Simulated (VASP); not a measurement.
# YBRh3 (Pm-3m) in VASP: notebook, part 2 of 2

VASP 6.6.1. The steps go on from the part before.

**3. Single point, r2SCAN**

POSCAR reads:

```
YBRh3
1.0
    4.1641000000      0.0000000000      0.0000000000
    0.0000000000      4.1641000000      0.0000000000
    0.0000000000      0.0000000000      4.1641000000
Y B Rh
1 1 3
Direct
    0.0000000000      0.0000000000      0.0000000000
    0.5000000000      0.5000000000      0.5000000000
    0.0000000000      0.5000000000      0.5000000000
    0.5000000000      0.0000000000      0.5000000000
    0.5000000000      0.5000000000      0.0000000000
```

INCAR.step1 reads:

```
PREC = Accurate ; ENCUT = 520
ISMEAR = 1 ; SIGMA = 0.2
LREAL = F ; LASPH = T
NELM = 100 ; NBANDS = 38
GGA = PE ; ALGO = Normal
EDIFF = 1E-4 ; LWAVE = T
LCHARG = F
```

INCAR.step2 reads:

```
PREC = Accurate ; ENCUT = 520
EDIFF = 1E-6 ; ISMEAR = 1
SIGMA = 0.2 ; LREAL = F
LASPH = T ; NELM = 100
ALGO = Normal ; ISIF = 2
LWAVE = F ; LCHARG = F
METAGGA = R2SCAN ; LMIXTAU = T
NBANDS = 38 ; ISTART = 1
```

KPOINTS reads:

```
regular mesh
0
Gamma
  6 6 6
```

Potentials or basis: VASP PAW PBE potentials, release 64 (Y_sv, B, Rh_pv).

The run is started by

```
$ cat potpaw_PBE.64/Y_sv/POTCAR potpaw_PBE.64/B/POTCAR potpaw_PBE.64/Rh_pv/POTCAR > POTCAR
$ cp INCAR.step1 INCAR
$ mpirun -np 1 vasp_std > vasp.out
$ cp INCAR.step2 INCAR
$ mpirun -np 1 vasp_std > vasp.out
```

OUTCAR:

```text
PREC = Accurate
   ENCUT = 520
   EDIFF = 1E-6
   ISMEAR = 1
   LREAL = F
   LASPH = T
   NELM = 100
   ISIF = 2
   METAGGA = R2SCAN
   ISTART = 1

 ion  position               nearest neighbor table
   1  0.000  0.000  0.000-   3 2.94   4 2.94   5 2.94   3 2.94   4 2.94   3 2.94   5 2.94   3 2.94
                             4 2.94   5 2.94   4 2.94   5 2.94
   2  0.500  0.500  0.500-   3 2.08   4 2.08   5 2.08   5 2.08   4 2.08   3 2.08
   3  0.000  0.500  0.500-   2 2.08   2 2.08   4 2.94   5 2.94   1 2.94   5 2.94   1 2.94   4 2.94
                             1 2.94   1 2.94   4 2.94   5 2.94   5 2.94   4 2.94
   4  0.500  0.000  0.500-   2 2.08   2 2.08   3 2.94   5 2.94   1 2.94   5 2.94   1 2.94   3 2.94
                             5 2.94   5 2.94   1 2.94   3 2.94   1 2.94   3 2.94
   5  0.500  0.500  0.000-   2 2.08   2 2.08   3 2.94   4 2.94   1 2.94   3 2.94   4 2.94   1 2.94
                             4 2.94   4 2.94   1 2.94   3 2.94   3 2.94   1 2.94

  LATTYP: Found a simple cubic cell.
 ALAT       =     4.1641000000

  Lattice vectors:

 A1 = (   4.1641000000,   0.0000000000,   0.0000000000)
 A2 = (   0.0000000000,   4.1641000000,   0.0000000000)
 A3 = (   0.0000000000,   0.0000000000,   4.1641000000)

Analysis of symmetry for initial positions (statically):
=====================================================================
 Subroutine PRICEL returns:
 Original cell was already a primitive cell.

 Routine SETGRP: Setting up the symmetry group for a
 simple cubic supercell.

 Subroutine GETGRP returns: Found 48 space group operations
 (whereof 48 operations were pure point group operations)
 out of a pool of 48 trial point group operations.

The static configuration has the point symmetry O_h .

Analysis of symmetry for dynamics (positions and initial velocities):
=====================================================================
 Subroutine PRICEL returns:
 Original cell was already a primitive cell.

 Routine SETGRP: Setting up the symmetry group for a
 simple cubic supercell.

 Subroutine GETGRP returns: Found 48 space group operations
 (whereof 48 operations were pure point group operations)
[... 127 lines left out ...]
   LORBIT       =      0    0 simple, 1 ext, 2 COOP (PROOUT), +10 PAW based schemes
   METAGGA = R2SCAN    functional components
   LHFCALC =     F    Hartree Fock is set to
   AEXX    =    0.0000 exact exchange contribution
   IVDW    =     0    specifies the selected vdW correction
   LEPSILON=     F    determine dielectric tensor
   LRPA    =     F    only Hartree local field effects (RPA)
 non-spin polarized calculation
 Methfessel and Paxton  Order N= 1 SIGMA  =   0.20
  energy-cutoff  :      520.00
  volume of cell :       72.20
 maximum number of plane-waves:      1980
 NGX is ok and might be reduce to    32
   NGX = 15   NGY = 15   NGZ = 15

 number of electron      59.0000009 magnetization

 Free energy of the ion-electron system (eV)
  ---------------------------------------------------
  ext. energy  EPLUGINS =         0.00000000
  ---------------------------------------------------
  free energy    TOTEN  =      -104.19648728 eV

  energy without entropy =     -104.17775855  energy(sigma->0) =     -104.19024437

 E-fermi :   8.4348     XC(G=0): -13.7086

 val. band max:        8.4108510508   @ k =   0.5000   0.3333   0.3333
 cond. band min:       8.4937439357   @ k =   0.5000   0.3333   0.3333
 fundamental gap:      0.0828928850
 Fermi energy:         8.4347979666

 k-point     1 :       0.0000    0.0000    0.0000
  band No.  band energies     occupation
      1     -39.4243      2.00000
      2     -39.4243      2.00000
      3     -39.4243      2.00000
      4     -38.9233      2.00000
      5     -38.9233      2.00000
      6     -38.9233      2.00000
[... 809 lines left out ...]
     37      14.4122      0.00000
     38      16.5899      0.00000

------------------------ aborting loop because EDIFF is reached ----------------------------------------

  FORCE on cell =-STRESS in cart. coord.  units (eV):
  Direction    XX          YY          ZZ          XY          YZ          ZX
  --------------------------------------------------------------------------------------
  -------------------------------------------------------------------------------------
  Total        0.9503378      0.9503378      0.9503378      0.0000000      0.0000000      0.0000000
  in kB       21.0875020     21.0875020     21.0875020      0.0000000      0.0000000      0.0000000
  external PRESSURE =      21.0875020 kB  Pullay stress =       0.0000000 kB

 VOLUME and BASIS-vectors are now :
 -----------------------------------------------------------------------------
  energy-cutoff  :      520.00
  volume of cell :       72.20
      direct lattice vectors                 reciprocal lattice vectors
     4.164100000  0.000000000  0.000000000     0.240147931  0.000000000  0.000000000
     0.000000000  4.164100000  0.000000000     0.000000000  0.240147931  0.000000000
     0.000000000  0.000000000  4.164100000     0.000000000  0.000000000  0.240147931

 POSITION                                       TOTAL-FORCE (eV/Angst)
 -----------------------------------------------------------------------------------
      0.00000      0.00000      0.00000         0.000000      0.000000      0.000000
      2.08205      2.08205      2.08205         0.000000      0.000000      0.000000
      0.00000      2.08205      2.08205         0.000000      0.000000      0.000000
      2.08205      0.00000      2.08205         0.000000      0.000000      0.000000
      2.08205      2.08205      0.00000         0.000000      0.000000      0.000000
 -----------------------------------------------------------------------------------
    total drift:                                0.000000     -0.000000     -0.000000

  FREE ENERGIE OF THE ION-ELECTRON SYSTEM (eV)
  ---------------------------------------------------
  free  energy   TOTEN  =      -104.1964872830 eV

  energy  without entropy=     -104.1777585525  energy(sigma->0) =     -104.19024437
```

OUTCAR.step1:

```text
PREC = Accurate
   ENCUT = 520
   ISMEAR = 1
   LREAL = F
[... 1050 lines left out ...]
      2.08205      2.08205      2.08205         0.000000      0.000000      0.000000
      0.00000      2.08205      2.08205         0.000000      0.000000      0.000000
      2.08205      0.00000      2.08205         0.000000      0.000000      0.000000
      2.08205      2.08205      0.00000         0.000000      0.000000      0.000000
 -----------------------------------------------------------------------------------
    total drift:                                0.000000     -0.000000     -0.000000

  FREE ENERGIE OF THE ION-ELECTRON SYSTEM (eV)
  ---------------------------------------------------
  free  energy   TOTEN  =       -38.7769608858 eV

  energy  without entropy=      -38.7591069366  energy(sigma->0) =      -38.77100957
```

It took 2.3 min on 1 thread of Intel Xeon Platinum 8259CL at 2.50GHz (Skylake/Cascade Lake), shared host; peak memory 0.23 GiB.

Results:

```
Free energy            : -104.1965 eV
Pressure               : 2.1 GPa
Band gap on the k mesh : zero (an odd number of electrons rules out a gap without spin polarisation)
```

Levels at points of the mesh, in eV from the Fermi level:
```tsv
k point	band 25	band 26	band 27	band 28	band 29	band 30	band 31	band 32	band 33	band 34
(0.00, 0.00, 0.00)	-1.38	-0.68	-0.68	-0.68	0.28	0.35	0.35	0.35	4.04	4.04
(0.50, 0.00, 0.00)	-1.60	-1.50	-1.28	-1.28	-0.79	0.35	2.05	2.05	3.49	4.08
(0.50, 0.50, 0.00)	-2.39	-2.33	-1.49	-1.15	-1.01	-0.49	1.69	1.69	3.44	3.44
(0.50, 0.50, 0.50)	-1.39	-1.39	0.15	0.15	0.15	1.60	1.60	1.60	2.44	2.44
```

Caveat: the PAW data sets were made with another functional, which shifts forces and pressure a little.

The gap in the log of VASP goes by the Fermi energy; the results here count the filled bands.